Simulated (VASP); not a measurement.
# CaAlSiH (P3m1) in VASP: further runs, part 2 of 2

VASP 6.6.1. Earlier steps stand in the parts before.

## Step 3: Relaxation of cell and atoms, PBEsol

This run uses another cell than the first one, of 17.46 Å³/atom.

Contents of INCAR:

```
ALGO = Normal ; EDIFF = 1E-7
EDIFFG = -0.005 ; ENCUT = 600
GGA = PS ; IBRION = 2
ISIF = 3 ; ISMEAR = 0
LASPH = True ; LCHARG = False
LREAL = False ; LWAVE = False
NELM = 100 ; NSW = 100
PREC = Accurate ; SIGMA = 0.01
```

Contents of KPOINTS:

```
k-points
0
Gamma
  12 12 8
```

Contents of POSCAR:

```
CaAlSiH
1.0
    4.1432802295      0.0000000000      0.0000000000
   -2.0716401148      3.5881859337      0.0000000000
    0.0000000000      0.0000000000      4.6982260000
Ca Al Si H
1 1 1 1
Direct
    0.0000000000      0.0000000000      0.9999210000
    0.6666666700      0.3333333300      0.4571120000
    0.3333333300      0.6666666700      0.5658920000
    0.6666666700      0.3333333300      0.0837750000
```

Potentials or basis: VASP PAW PBE potentials, release 64 (Ca_sv, Al, Si, H).

Run with:

```
$ cat potpaw_PBE.64/Ca_sv/POTCAR potpaw_PBE.64/Al/POTCAR potpaw_PBE.64/Si/POTCAR potpaw_PBE.64/H/POTCAR > POTCAR
$ mpirun -np 1 vasp_std > vasp.out
```

OUTCAR:

```text
EDIFF = 1E-7
   EDIFFG = -0.005
   ENCUT = 600
   GGA = PS
   IBRION = 2
   ISIF = 3
   ISMEAR = 0
   LASPH = True
   LREAL = False
   NELM = 100
   NSW = 100
   PREC = Accurate

 ion  position               nearest neighbor table
   1  0.000  0.000  1.000-   3 3.14   3 3.14   3 3.14   2 3.21   2 3.21   2 3.21
   2  0.667  0.333  0.457-   4 1.75   3 2.45   3 2.45   3 2.45   1 3.21   1 3.21   1 3.21
   3  0.333  0.667  0.566-   2 2.45   2 2.45   2 2.45   1 3.14   1 3.14   1 3.14
   4  0.667  0.333  0.084-   2 1.75

  LATTYP: Found a hexagonal cell.
 ALAT       =     4.1432802295
 C/A-ratio  =     1.1339387490

  Lattice vectors:

 A1 = (   4.1432802295,   0.0000000000,   0.0000000000)
 A2 = (  -2.0716401148,   3.5881859337,   0.0000000000)
 A3 = (   0.0000000000,   0.0000000000,   4.6982260000)

Analysis of symmetry for initial positions (statically):
=====================================================================
 Subroutine PRICEL returns:
 Original cell was already a primitive cell.

 Routine SETGRP: Setting up the symmetry group for a
 hexagonal supercell.

 Subroutine GETGRP returns: Found  6 space group operations
 (whereof  6 operations were pure point group operations)
 out of a pool of 24 trial point group operations.

The static configuration has the point symmetry C_3v.

[... 356 lines left out ...]
--------------------------------------- Ionic step       13  -------------------------------------------

 number of electron      18.0000001 magnetization

 Free energy of the ion-electron system (eV)
  ---------------------------------------------------
  ext. energy  EPLUGINS =         0.00000000
  ---------------------------------------------------
  free energy    TOTEN  =       -16.92896402 eV

  energy without entropy =      -16.92896402  energy(sigma->0) =      -16.92896402

 E-fermi :   5.3841     XC(G=0):  -9.6753

 val. band max:        5.2749971974   @ k =   0.0000   0.0000   0.5000
 cond. band min:       5.4946120338   @ k =   0.0000   0.4167   0.2500
 fundamental gap:      0.2196148364
 Fermi energy:         5.3840507603

 k-point     1 :       0.0000    0.0000    0.0000
  band No.  band energies     occupation
      1     -35.6660      2.00000
      2     -16.8346      2.00000
      3     -16.7302      2.00000
      4     -16.7302      2.00000
      5      -4.9786      2.00000
      6       0.7279      2.00000
      7       3.2999      2.00000
      8       4.0961      2.00000
      9       4.0961      2.00000
     10       6.5670      0.00000
     11       7.6406      0.00000
     12       7.6406      0.00000
     13       8.6509      0.00000
[... 354 lines left out ...]
  band No.  band energies     occupation
      1     -35.6644      2.00000
      2     -16.8352      2.00000
      3     -16.7530      2.00000
      4     -16.7347      2.00000
      5      -4.5918      2.00000
      6       0.2331      2.00000
      7       2.6986      2.00000
      8       3.8435      2.00000
      9       4.0489      2.00000
     10       6.4474      0.00000
     11       7.3561      0.00000
     12       7.9223      0.00000
     13       8.5317      0.00000

 [... further k-points ...]
[... 5 lines left out ...]
  --------------------------------------------------------------------------------------
  -------------------------------------------------------------------------------------
  Total       -0.0011597     -0.0011597     -0.0012023      0.0000000      0.0000000      0.0000000
  in kB       -0.0276520     -0.0276520     -0.0286672      0.0000000      0.0000000      0.0000000
  external PRESSURE =      -0.0279904 kB  Pullay stress =       0.0000000 kB
[... 19 lines left out ...]
  FREE ENERGIE OF THE ION-ELECTRON SYSTEM (eV)
  ---------------------------------------------------
  free  energy   TOTEN  =       -16.9289640193 eV

  energy  without entropy=      -16.9289640193  energy(sigma->0) =      -16.92896402

 reached required accuracy - stopping structural energy minimisation
```

It took 7.1 min on 1 thread of Intel Xeon 6975P-C (Granite Rapids), shared host; peak memory 0.38 GiB.

What came out:

| Item | Value |
| --- | --- |
| Free energy | -16.9290 eV |
| Relaxed volume | 16.80 Å³/atom |
| Relaxed cell | a = 4.126 Å, b = 4.126 Å, c = 4.558 Å, α = 90.00°, β = 90.00°, γ = 120.00° |
| Space group after relaxing (to 0.1 Å) | P3m1 (No. 156) |
| Energy gained by relaxing | 3.9 meV/atom |
| Ionic steps | 13 |
| Pressure after relaxing | 0.0 GPa |
| Largest force after relaxing | 0.003 eV/Å |
| Band gap on the k mesh | 0.22 eV (least direct gap 1.16 eV) |

Forces on the atoms (eV/Å):
```
Ca   0.000  0.000 -0.001
Al   0.000  0.000  0.003
Si   0.000  0.000 -0.003
H    0.000  0.000  0.001
```

Step by step:
```
step  energy change (eV)  largest force (eV/Å)  pressure (GPa)  volume (Å³)
   1              0.0000                0.0625           -1.60        69.85
   2             -0.0094                0.1116            0.00        68.10
   3             -0.0094                0.1133            0.06        68.04
   4             -0.0114                0.0989            0.05        67.89
   5             -0.0145                0.0604            0.03        67.41
   6             -0.0145                0.0630            0.03        67.31
   7             -0.0152                0.0478           -0.02        67.31
   8             -0.0152                0.0390           -0.05        67.31
   9             -0.0155                0.0104            0.01        67.20
  10             -0.0156                0.0056            0.03        67.17
  11             -0.0156                0.0062           -0.05        67.24
  12             -0.0156                0.0051           -0.01        67.21
  13             -0.0156                0.0033            0.00        67.20
```

Final structure:
```xyz
4
Lattice="4.1257 0.0000 0.0000 -2.0629 3.5730 0.0000 0.0000 0.0000 4.5583" Properties=species:S:1:pos:R:3 pbc="T T T"
Ca    0.0000    0.0000    0.0215
Al    2.0629    1.1910    2.1048
Si    0.0000    2.3820    2.5785
H     2.0629    1.1910    0.3400
```

Levels at points of the mesh, in eV from the valence-band top:
```tsv
k point	band 6	band 7	band 8	band 9	band 10	band 11	band 12	band 13
(0.00, 0.00, 0.00)	-4.55	-1.98	-1.18	-1.18	1.29	2.37	2.37	3.38
(0.50, 0.00, 0.00)	-7.01	-3.30	-2.12	-1.05	0.22	1.89	2.36	2.45
(0.00, 0.00, 0.50)	-6.75	-0.66	-0.66	0.00	1.16	1.16	2.03	2.03
(0.50, 0.00, 0.50)	-6.13	-5.00	-2.35	-2.32	0.86	2.70	3.81	4.12
```

Caveat: the PAW data sets were made with another functional, which shifts forces and pressure a little.

## Step 4: Single point, PBEsol

Contents of INCAR:

```
  PREC = Accurate
  ENCUT = 520
  EDIFF = 1E-6
  ISMEAR = 0
  SIGMA = 0.03
  LREAL = False
  LASPH = True
  NELM = 100
  ALGO = Normal
  ISIF = 2
  LWAVE = False
  LCHARG = True
  GGA = PS
  LELF = True
  LVHAR = True
  NBANDS = 17
```

Contents of KPOINTS:

```
regular mesh
0
Gamma
  9 9 8
```

Contents of POSCAR:

```
CaAlSiH
1.0
    4.1231916073      0.0000000000      0.0000000000
   -2.0615958037      3.5707886766      0.0000000000
    0.0000000000      0.0000000000      4.5518143652
Ca Al Si H
1 1 1 1
Direct
    1.0000000000      0.0000000000      0.0047868155
    0.6666666667      0.3333333333      0.4620182021
    0.3333333333      0.6666666667      0.5655950739
    0.6666666667      0.3333333333      0.0742999084
```

Run with:

```
$ cat potpaw_PBE.64/Ca_sv/POTCAR potpaw_PBE.64/Al/POTCAR potpaw_PBE.64/Si/POTCAR potpaw_PBE.64/H/POTCAR > POTCAR
$ mpirun -np 1 vasp_std > vasp.out
```

Wall time 31 s (1 thread of Intel Xeon 6975P-C (Granite Rapids), shared host); peak memory 0.26 GiB.

The run converged. Its results:

```yaml
Free_energy: -16.9275 eV
Pressure: 0.1 GPa
Band_gap_on_the_k_mesh: 0.19 eV (least direct gap 1.15 eV)
```

Forces on the atoms (eV/Å):
```
Ca   0.000  0.000  0.002
Al   0.000  0.000  0.001
Si   0.000  0.000 -0.003
H    0.000  0.000  0.000
```

Stress tensor (GPa, compression positive):
```
0.14 0.00 0.00
0.00 0.14 0.00
0.00 0.00 0.06
```

Levels at points of the mesh, in eV from the valence-band top:
| k point | band 6 | band 7 | band 8 | band 9 | band 10 | band 11 | band 12 | band 13 |
| --- | --- | --- | --- | --- | --- | --- | --- | --- |
| (0.00, 0.00, 0.00) | -4.55 | -1.98 | -1.19 | -1.19 | 1.29 | 2.36 | 2.36 | 3.38 |
| (0.00, 0.00, 0.50) | -6.76 | -0.66 | -0.66 | 0.00 | 1.15 | 1.15 | 2.02 | 2.02 |

Caveat: the PAW data sets were made with another functional, which shifts forces and pressure a little. A k mesh can miss the band edges.

## Step 5: Summary

| task | cell | k mesh | cutoff (eV) | smearing | gap on the mesh (eV) | pressure (GPa) |
| --- | --- | --- | --- | --- | --- | --- |
| single point | a = 4.123, b = 4.123, c = 4.552 Å, angles 90.0, 90.0, 120.0°, 4 atoms, atomic positions A | 12 × 12 × 8 | 520 | gaussian 0.01 eV | 0.21 | 0.1 |
| relaxation of cell and atoms | relaxed from a = 4.143, b = 4.143, c = 4.698 Å, angles 90.0, 90.0, 120.0°, 4 atoms, atomic positions B | 12 × 12 × 8 | 600 | gaussian 0.01 eV | 0.22 | 0.0 |
| single point | a = 4.123, b = 4.123, c = 4.552 Å, angles 90.0, 90.0, 120.0°, 4 atoms, atomic positions A | 9 × 9 × 8 | 520 | gaussian 0.03 eV | 0.19 | 0.1 |

Alike in all rows: level PBEsol; potentials or basis VASP PAW PBE potentials, release 64 (Ca_sv, Al, Si, H); no spin polarisation.

Caveats: the PAW data sets were made with another functional, which shifts forces and pressure a little.

Absolute energies hang on the potentials; compare differences alone.
